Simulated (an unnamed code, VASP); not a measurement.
# Cross-check of In17Ga15As32 (In0.535Ga0.465As, zincblende random alloy) between VASP and the unnamed code

Aim: how closely do two programs agree when they are given the same cell, functional and k mesh? The cell is invented: As first built, before any earlier steps moved the atoms or strained the cell (in the runner's words): 2x2x2 conventional cells of the InAs type (64 atoms: 15 Ga, 32 As, 17 In); In/Ga share their sites, the best of 600 random draws by like-pair counts in two shells; start lattice by linear mixing of the end members' cells; atoms moved at random by 0.02 A. It may not be a known or stable phase. The structure shown is the end of the unnamed-code relaxation below.

Main program and level: unnamed code; plane waves, with VASP 6.6.1 beside it; PBEsol.

## (1) The starting structure

The cell holds 64 atoms: 15 Ga, 32 As and 17 In. Its edges and angles: a = 11.766 Å, b = 11.773 Å, c = 11.775 Å, α = 90.0°, β = 90.0°, γ = 90.0°. It derives from InAs (InAs type, space group 216), repeated 2×2×2. As first built, before any earlier steps moved the atoms or strained the cell (in the runner's words): 2x2x2 conventional cells of the InAs type (64 atoms: 15 Ga, 32 As, 17 In); In/Ga share their sites, the best of 600 random draws by like-pair counts in two shells; start lattice by linear mixing of the end members' cells; atoms moved at random by 0.02 A.

## (2) the unnamed code: relaxation, PBEsol

The unnamed code runs on its default PAW (the set named soft_2) files.

This run makes the geometry at which the two programs are then compared.

File input.yaml:

```yaml
crystal:
  lattice:
    - [11.71646, 0.0, 0.0]
    - [0.0, 11.71646, 0.0]
    - [0.0, 0.0, 11.71646]
  atoms:
    - { symbol: Ga, position: [0.00192, 0.99997, 0.99788] }
    - { symbol: Ga, position: [0.00026, 0.24878, 0.25055] }
    - { symbol: Ga, position: [0.25016, 0.99785, 0.25132] }
    - { symbol: Ga, position: [0.25106, 0.25161, 0.00018] }
    - { symbol: Ga, position: [0.2492, 0.25197, 0.5001] }
    - { symbol: Ga, position: [0.00134, 0.49991, 0.99818] }
    - { symbol: Ga, position: [0.24931, 0.49778, 0.24844] }
    - { symbol: Ga, position: [0.24927, 0.49895, 0.75385] }
    - { symbol: Ga, position: [0.49842, 0.24932, 0.25069] }
    - { symbol: Ga, position: [0.75349, 0.00011, 0.25099] }
    - { symbol: Ga, position: [0.74961, 0.99844, 0.74892] }
    - { symbol: Ga, position: [0.50155, 0.49982, 5.0e-05] }
    - { symbol: Ga, position: [0.49995, 0.75214, 0.2527] }
    - { symbol: Ga, position: [0.75008, 0.49916, 0.24935] }
    - { symbol: Ga, position: [0.74751, 0.74951, 0.50101] }
    - { symbol: As, position: [0.12596, 0.12402, 0.37497] }
    - { symbol: As, position: [0.12431, 0.37507, 0.1267] }
    - { symbol: As, position: [0.37545, 0.12375, 0.12432] }
    - { symbol: As, position: [0.37383, 0.3752, 0.37444] }
    - { symbol: As, position: [0.12274, 0.12399, 0.87618] }
    - { symbol: As, position: [0.12309, 0.37327, 0.62548] }
    - { symbol: As, position: [0.37845, 0.12552, 0.62357] }
    - { symbol: As, position: [0.37445, 0.37581, 0.87752] }
    - { symbol: As, position: [0.12756, 0.62326, 0.37415] }
    - { symbol: As, position: [0.12459, 0.875, 0.12605] }
    - { symbol: As, position: [0.37558, 0.62481, 0.12754] }
    - { symbol: As, position: [0.37514, 0.87254, 0.37502] }
    - { symbol: As, position: [0.12421, 0.62468, 0.87814] }
    - { symbol: As, position: [0.12585, 0.8728, 0.62525] }
    - { symbol: As, position: [0.37579, 0.62427, 0.62647] }
    - { symbol: As, position: [0.37419, 0.87617, 0.87403] }
    - { symbol: As, position: [0.62364, 0.12645, 0.37248] }
    - { symbol: As, position: [0.62845, 0.37475, 0.12154] }
    - { symbol: As, position: [0.87292, 0.12348, 0.12124] }
    - { symbol: As, position: [0.87758, 0.3795, 0.37381] }
    - { symbol: As, position: [0.62583, 0.12843, 0.87424] }
    - { symbol: As, position: [0.62613, 0.37667, 0.62224] }
    - { symbol: As, position: [0.87552, 0.1269, 0.62521] }
    - { symbol: As, position: [0.87534, 0.3771, 0.87729] }
    - { symbol: As, position: [0.6249, 0.62174, 0.37446] }
    - { symbol: As, position: [0.62492, 0.87506, 0.12532] }
    - { symbol: As, position: [0.87383, 0.62507, 0.12255] }
    - { symbol: As, position: [0.87887, 0.87443, 0.37424] }
    - { symbol: As, position: [0.62734, 0.62475, 0.87535] }
    - { symbol: As, position: [0.62876, 0.87348, 0.62508] }
    - { symbol: As, position: [0.87559, 0.62654, 0.62374] }
    - { symbol: As, position: [0.87418, 0.87211, 0.87648] }
    - { symbol: In, position: [0.99938, 0.99908, 0.50051] }
    - { symbol: In, position: [0.00189, 0.24872, 0.74674] }
    - { symbol: In, position: [0.24833, 0.0009, 0.75037] }
    - { symbol: In, position: [0.99861, 0.75054, 0.24933] }
    - { symbol: In, position: [0.25003, 0.74856, 0.99764] }
    - { symbol: In, position: [0.00033, 0.50077, 0.49998] }
    - { symbol: In, position: [0.99723, 0.75108, 0.75169] }
    - { symbol: In, position: [0.24897, 0.74976, 0.49981] }
    - { symbol: In, position: [0.49939, 0.99995, 0.00159] }
    - { symbol: In, position: [0.75092, 0.24692, 0.99944] }
    - { symbol: In, position: [0.49963, 0.99807, 0.49569] }
    - { symbol: In, position: [0.50141, 0.25063, 0.75068] }
    - { symbol: In, position: [0.74947, 0.25209, 0.50284] }
    - { symbol: In, position: [0.75202, 0.75117, 0.00275] }
    - { symbol: In, position: [0.50034, 0.50101, 0.4979] }
    - { symbol: In, position: [0.49938, 0.75174, 0.75154] }
    - { symbol: In, position: [0.75111, 0.4999, 0.74713] }
kpoints:
  mp_grid: { grid: [2, 2, 2], shift: [0.5, 0.5, 0.5] }
hamiltonian:
  xc: pbesol
scf:
  occupations: { method: fermi_dirac, width: 0.01 }
output:
  forces: true
  stress: true
relax:
  f_tol: 0.02
  max_steps: 45
  cell: { stress_tol: 0.1 }
```

Launch:

```bash
> dft run input.yaml --threads 32 --pin off --max-ram 143360MiB --backend cuda --events-out ev --progress --plain --runs-dir out
```

Numbers of over 12 decimals in the logs are rounded to 6 here.

Log:

```text
Engine: dft, aarch64-unknown-linux-gnu
Pseudopotentials: kind: paw
Pseudopotential: Ga, paw, valence charge 13, recommended cutoff 420 eV (normal), Ga.paw
Pseudopotential: As, paw, valence charge 15, recommended cutoff 420 eV (normal), As.paw
Pseudopotential: In, paw, valence charge 13, recommended cutoff 420 eV (normal), In.paw
device memory: the entry about to start is reckoned to put 21.5 GiB on a device that reports 182.5 GiB free
GPU FFT provider: cuFFT
GPU libraries: cuBLAS 13.8.1, cuFFT 12.4.0, cuSOLVER 12.3.2
GPU matrix products: emulated (plane waves: as basis.precision tells), large ones in fixed point in workspaces of 1.00 GiB
Crystal: 64 atoms, lattice volume = 1608.382 Å³
Basis set: ecut = 420 eV, 31439 PW (Γ), exchange–correlation on 160×160×160 points (8 copies of the dense FFT grid, shifted against one another)
Bands: 538, of which v1, the nominal top of the filled ones, is band 448 counted from 1 (447 counted from 0)
k-points: 4 of 8 (time reversal used)
PAW frozen core: Ga, regenerated for the run's functional, and the local potential with it (the file was generated under x = pbe(κ = 0.804, μ = 0.219515), c = pbe(β = 0.066725))
PAW frozen core: As, regenerated for the run's functional, and the local potential with it (the file was generated under x = pbe(κ = 0.804, μ = 0.219515), c = pbe(β = 0.066725))
PAW frozen core: In, regenerated for the run's functional, and the local potential with it (the file was generated under x = pbe(κ = 0.804, μ = 0.219515), c = pbe(β = 0.066725))
GPU buffer pool allocated for 512000 grid points (all kernels)
GPU transforms: local potential and band sums: pruned to the plane-wave sphere, on 80×80×80
relax step   1: F+E_penalty+E_count = -304108.62802950 eV  Δ(F+E_penalty+E_count) = +0.000e0 eV  max|allowed force component| = 1.930e0 eV/Å  Δτ_max = 0.0000 Å  P = +1.840 GPa  Ω = 1608.382 Å³  (9 SCF iters, dr2 threshold 1.00e-7 eV, accepted)
[...]
relax step   2: F+E_penalty+E_count = -304111.70346268 eV  Δ(F+E_penalty+E_count) = -3.075e0 eV  max|allowed force component| = 1.860e-1 eV/Å  Δτ_max = 0.1949 Å  P = -0.885 GPa  Ω = 1655.536 Å³  energy of the carried Pulay correction = -9.038e-3 eV  (7 SCF iters, dr2 threshold 6.40e-6 eV, accepted)
[...]
relax step   3: F+E_penalty+E_count = -304111.82116229 eV  Δ(F+E_penalty+E_count) = -1.177e-1 eV  max|allowed force component| = 4.906e-2 eV/Å  Δτ_max = 0.0395 Å  P = +0.207 GPa  Ω = 1625.514 Å³  energy of the carried Pulay correction = -3.314e-3 eV  (6 SCF iters, dr2 threshold 2.16e-6 eV, accepted)
[...]
relax step   4: F+E_penalty+E_count = -304111.82609177 eV  Δ(F+E_penalty+E_count) = -4.929e-3 eV  max|allowed force component| = 7.219e-3 eV/Å  Δτ_max = 0.0097 Å  P = +0.001 GPa  Ω = 1630.996 Å³  energy of the carried Pulay correction = -4.367e-3 eV  (6 SCF iters, dr2 threshold 1.50e-7 eV, accepted)
[...]
relax step   5: F+E_penalty+E_count = -304111.83046023 eV  Δ(F+E_penalty+E_count) = -4.368e-3 eV  max|allowed force component| = 7.209e-3 eV/Å  Δτ_max = 0.0000 Å  P = +0.000 GPa  Ω = 1630.996 Å³  stress off target by 1.35e-2 GPa  SCF on the basis re-selected at this cell (its energy is not comparable with the rows above)  (6 SCF iters)
basis re-selected at this cell: Δ(F+E_penalty+E_count) = -4.368e-3 eV, ΔP = -0.000 GPa vs the last step (what re-selecting the basis moved, of the pressure what is left beyond the Pulay correction that the steps carried, after the strain that the cell walked since its last selection, with what the two solves' SCF thresholds leave and, on support functions, any second-order correction that the steps lacked; it is no m [...]
SCF converged after 6 iterations
Free energy (F): -304111.830460 eV
Internal energy: -304111.830460 eV  (E = F + TS)
E sigma→0 (E₀):  -304111.830460 eV
Fermi energy:    8.081757 eV
--- Forces (eV/Å), atoms counted from 1 ---
  max |Σ_I F_I| component: 7.23e-7 eV/Å
--- Stress (GPa, compression-positive) ---
       -0.003813      -0.007951      -0.002084
       -0.007951      -0.004588      -0.005588
       -0.002084      -0.005588       0.009569
  P = ⅓ Tr σ = 0.0004 GPa (0.004 kbar)
--- Band table (eV) ---
--- Relaxed structure (4 steps of the walk, 4 accepted, 1 SCFs on fresh bases) ---
  F+E_penalty+E_count = -304111.83046023 eV   max|allowed force component| = 7.209e-3 eV/Å   (the final SCF, on the basis selected at the relaxed cell)
  cell:  # Å, volume = 1630.9965 Å³
    - [11.765620, -0.000241875, -0.00237124]
    - [-0.000241875, 11.772650, -4.546923606151303e-5]
    - [-0.00237124, -4.546923606151303e-5, 11.775083]
  atoms:
    [... one line an atom ...]
```

Elapsed: 8.9 s, on 1 × NVIDIA GB200 with 32 threads of Arm Neoverse V2, shared host; peak memory 1.7 GiB.

## (3) VASP: single point, PBEsol

The same cell, functional, mesh and smearing now go to VASP, with its own data sets.

Lines of VASP's logs that name or quote its potential files are left out.

File INCAR:

```
SYSTEM = In17Ga15As32
PREC = Accurate
ENCUT = 400
EDIFF = 1E-06
NELM = 120
ISMEAR = -1
SIGMA = 0.01
LREAL = Auto
ALGO = Normal
GGA = PS
NBANDS = 336
LORBIT = 11
LWAVE = .FALSE.
LCHARG = .FALSE.
ISIF = 2
ISYM = 0
LASPH = .TRUE.
GGA_COMPAT = .FALSE.
EFERMI = MIDGAP
KPAR = 4
```

File POSCAR:

```
In17Ga15As32
1.0
   11.7656200000     -0.0002420000     -0.0023710000
   -0.0002420000     11.7726500000     -0.0000450000
   -0.0023710000     -0.0000450000     11.7750830000
Ga As In
15 32 17
Direct
    0.0009200000      0.0045600000      0.0056200000
    0.0035800000      0.2499600000      0.2462400000
    0.2502100000      0.0069400000      0.2473800000
    0.2480000000      0.2542200000      0.0070900000
    0.2503800000      0.2523200000      0.4934600000
    0.0042000000      0.4952800000      0.0041100000
    0.2528400000      0.4936000000      0.2457600000
    0.2496300000      0.4944000000      0.7554100000
    0.4958700000      0.2522300000      0.2473900000
    0.7495200000      0.0000900000      0.2493900000
    0.7532900000      0.9977700000      0.7505500000
    0.4955500000      0.4975500000      0.0075400000
    0.5023300000      0.7484400000      0.2499300000
    0.7483900000      0.4992700000      0.2471200000
    0.7480200000      0.7523800000      0.4952900000
    0.1296000000      0.1328000000      0.3689000000
    0.1253000000      0.3747300000      0.1260300000
    0.3697500000      0.1343000000      0.1290800000
    0.3700900000      0.3690500000      0.3673800000
    0.1267100000      0.1275100000      0.8923400000
    0.1375300000      0.3729500000      0.6239000000
    0.3691500000      0.1313100000      0.6147400000
    0.3686300000      0.3786200000      0.8865300000
    0.1335500000      0.6174200000      0.3636800000
    0.1253600000      0.8871600000      0.1257600000
    0.3812200000      0.6186300000      0.1339100000
    0.3746800000      0.8748900000      0.3595800000
    0.1231300000      0.6116100000      0.8770800000
    0.1254800000      0.8747100000      0.6224400000
    0.3687400000      0.6162600000      0.6323400000
    0.3752600000      0.8751200000      0.8760500000
    0.6235700000      0.1270400000      0.3576400000
    0.6172100000      0.3788800000      0.1313300000
    0.8812200000      0.1189200000      0.1338100000
    0.8760400000      0.3732700000      0.3599600000
    0.6312300000      0.1193600000      0.8696000000
    0.6254600000      0.3749800000      0.6228500000
    0.8708300000      0.1214900000      0.6310900000
    0.8819600000      0.3809600000      0.8827300000
    0.6309200000      0.6307700000      0.3686900000
    0.6253700000      0.8748000000      0.1370800000
    0.8770400000      0.6110600000      0.1234500000
    0.8630700000      0.8756700000      0.3729700000
    0.6170400000      0.6172400000      0.8864100000
    0.6364200000      0.8743900000      0.6242000000
    0.8691600000      0.6315400000      0.6150400000
    0.8772000000      0.8873900000      0.8800500000
    0.9984500000      0.0024400000      0.4951400000
    0.0046100000      0.2499200000      0.7539200000
    0.2478700000      0.0052600000      0.7515700000
    0.9983200000      0.7500500000      0.2476500000
    0.2498300000      0.7456300000      0.0043900000
    0.0025200000      0.4976900000      0.4954300000
    0.9981000000      0.7497500000      0.7523800000
    0.2533000000      0.7471700000      0.4956800000
    0.5004000000      0.0023800000      0.0054100000
    0.7516900000      0.2493500000      0.0058700000
    0.5025200000      0.9994900000      0.4933800000
    0.4957800000      0.2517700000      0.7521000000
    0.7504400000      0.2476100000      0.4934000000
    0.7510000000      0.7496700000      0.0039600000
    0.4981800000      0.5005800000      0.4937900000
    0.5024600000      0.7474600000      0.7499700000
    0.7504200000      0.5027900000      0.7519900000
```

File KPOINTS:

```
Points of the shifted mesh
8
Reciprocal
 0.2500000000  0.2500000000  0.2500000000 1
 0.2500000000  0.2500000000  0.7500000000 1
 0.2500000000  0.7500000000  0.2500000000 1
 0.2500000000  0.7500000000  0.7500000000 1
 0.7500000000  0.2500000000  0.2500000000 1
 0.7500000000  0.2500000000  0.7500000000 1
 0.7500000000  0.7500000000  0.2500000000 1
 0.7500000000  0.7500000000  0.7500000000 1
```

The projector-augmented-wave data sets are Ga_d, As and In_d (PBE family, release 64).

Launch:

```bash
> mpirun -np 8 vasp_std
```

Log:

```text
[banner, memory and clock lines left out]
running    8 mpi-ranks, on    1 nodes
[...]
|                                                                             |
|           W    W    AA    RRRRR   N    N  II  N    N   GGGG   !!!           |
|           W    W   A  A   R    R  NN   N  II  NN   N  G    G  !!!           |
|           W    W  A    A  R    R  N N  N  II  N N  N  G       !!!           |
|           W WW W  AAAAAA  RRRRR   N  N N  II  N  N N  G  GGG   !            |
|           WW  WW  A    A  R   R   N   NN  II  N   NN  G    G                |
|           W    W  A    A  R    R  N    N  II  N    N   GGGG   !!!           |
|                                                                             |
|     For optimal performance we recommend to set                             |
|       NCORE = 2 up to number-of-cores-per-socket                            |
|     NCORE specifies how many cores store one orbital (NPAR=cpu/NCORE).      |
|     This setting can greatly improve the performance of VASP for DFT.       |
[...]
|                                                                             |
|     You enforced a specific xc type in the INCAR file but a different       |
|     [... a line on the potential file left out ...]
|     I HOPE YOU KNOW WHAT YOU ARE DOING!                                     |
|                                                                             |

 LDA part: xc-table for (Slater+PW92), standard interpolation
 POSCAR, INCAR and KPOINTS ok, starting setup
[...]
entering main loop
       N       E                     dE             d eps       ncg     rms          rms(c)
DAV:   1     0.652797958954E+04    0.65280E+04   -0.20038E+05  5440   0.183E+03
DAV:   2     0.128227965640E+04   -0.52457E+04   -0.51318E+04  5424   0.536E+02
DAV:   3    -0.820999766174E+02   -0.13644E+04   -0.12816E+04  6192   0.240E+02
DAV:   4    -0.271684082318E+03   -0.18958E+03   -0.18211E+03  6592   0.780E+01
[...]
DAV:  15    -0.279572293296E+03   -0.11845E-04   -0.21064E-04  7776   0.567E-02    0.320E-02
DAV:  16    -0.279572301156E+03   -0.78606E-05   -0.82374E-05  5656   0.253E-02    0.139E-02
DAV:  17    -0.279572301042E+03    0.11484E-06   -0.91390E-06  4232   0.388E-02
   1 F= -.27957230E+03 E0= -.27957230E+03  d E =0.000000E+00
```

From OUTCAR (step 3):

```text
  Total        0.0455468      0.0405285      0.2524642     -0.0788260     -0.0617351     -0.0487747
  in kB        0.0447420      0.0398123      0.2480032     -0.0774332     -0.0606443     -0.0479129
  external PRESSURE =       0.1108525 kB  Pullay stress =       0.0000000 kB

 POSITION                                       TOTAL-FORCE (eV/Angst)
 -----------------------------------------------------------------------------------
      0.01081      0.05368      0.06617        -0.001727      0.003490      0.004403
      0.04148      2.94268      2.89948         0.003384      0.002772     -0.002767
      2.94329      0.08163      2.91233         0.002444      0.004618      0.000936
      2.91780      2.99278      0.08289        -0.002224     -0.001075      0.001301
      2.94464      2.97039      5.80993         0.000010      0.003912     -0.002851
      0.04929      5.83076      0.04836         0.003086     -0.007001      0.005396
      2.97412      5.81091      2.89322         0.002456      0.000779      0.004840
      2.93514      5.82030      8.89440         0.000347     -0.003338      0.006433
      5.83357      2.96928      2.91185        -0.002078      0.002117      0.003289
      8.81798      0.00087      2.93481        -0.002342     -0.001006      0.002596
      8.86090     11.74618      8.83596         0.003496     -0.004685      0.002688
      5.83031      5.85736      0.08759        -0.004205     -0.006599      0.004394
      5.90945      8.81099      2.94172         0.005163     -0.001467      0.000910
      8.80457      5.87754      2.90806        -0.001563      0.001415      0.003023
[...]
-----------------------------------------------------------------------------------
    total drift:                               -0.007266      0.004893     -0.053529

  FREE ENERGIE OF THE ION-ELECTRON SYSTEM (eV)
  ---------------------------------------------------
  free  energy   TOTEN  =      -279.5723010416 eV

  energy  without entropy=     -279.5723010416  energy(sigma->0) =     -279.57230104

[... 2 further parts left out ...]
```

The run ends at a pressure of 0.01 GPa, with forces up to 0.014 eV/Å.

## (4) Side by side

Known differences besides the potentials themselves: the data sets hold 896 valence electrons in the unnamed code (on its default PAW (the set named soft_2) files) and 576 in VASP; the cutoff is 420 eV in the unnamed code and 400 eV in VASP (PREC = Accurate, projectors in real space); the unnamed code makes its cores anew for this functional, VASP keeps those of its PBE data sets. Total energies have different zeros and are not compared.

Both answers:

| quantity | unnamed code | VASP | difference |
| --- | --- | --- | --- |
| gap on the k mesh (eV) | 1.002 | 1.000 | +0.001 |

A gap on the mesh is an upper bound, since the band edges may lie between its points.

## (5) What came out

* difference in gap on the k mesh (single point, PBEsol): 0.0014 eV

What this shows: The difference in gap on the k mesh is 0.0014 eV (single point, PBEsol), within the 0.08 eV picked in this series as the mark of a large difference. The data sets hold unlike numbers of valence electrons (896 in the unnamed code and 576 in VASP), so part of the differences may come from the potentials. Such differences can come from data sets, numerical settings and the points named under the comparisons, not from the functional's error against experiment.

[Lines on the potential files, build, host, timing and source positions are cut from VASP's logs without a mark.]

[Logs are printed without paths, hosts, clocks, repeated set-up lines and the standing remarks that a program may print on its own settings, such as how far it seeks lower states.]

[Hosts, paths, dates, database ids (printed as entryN), source tags and the programs' standing remarks are cut or masked in the printed files.]

[VASP runs that did not converge can be left out without a line of their own.]
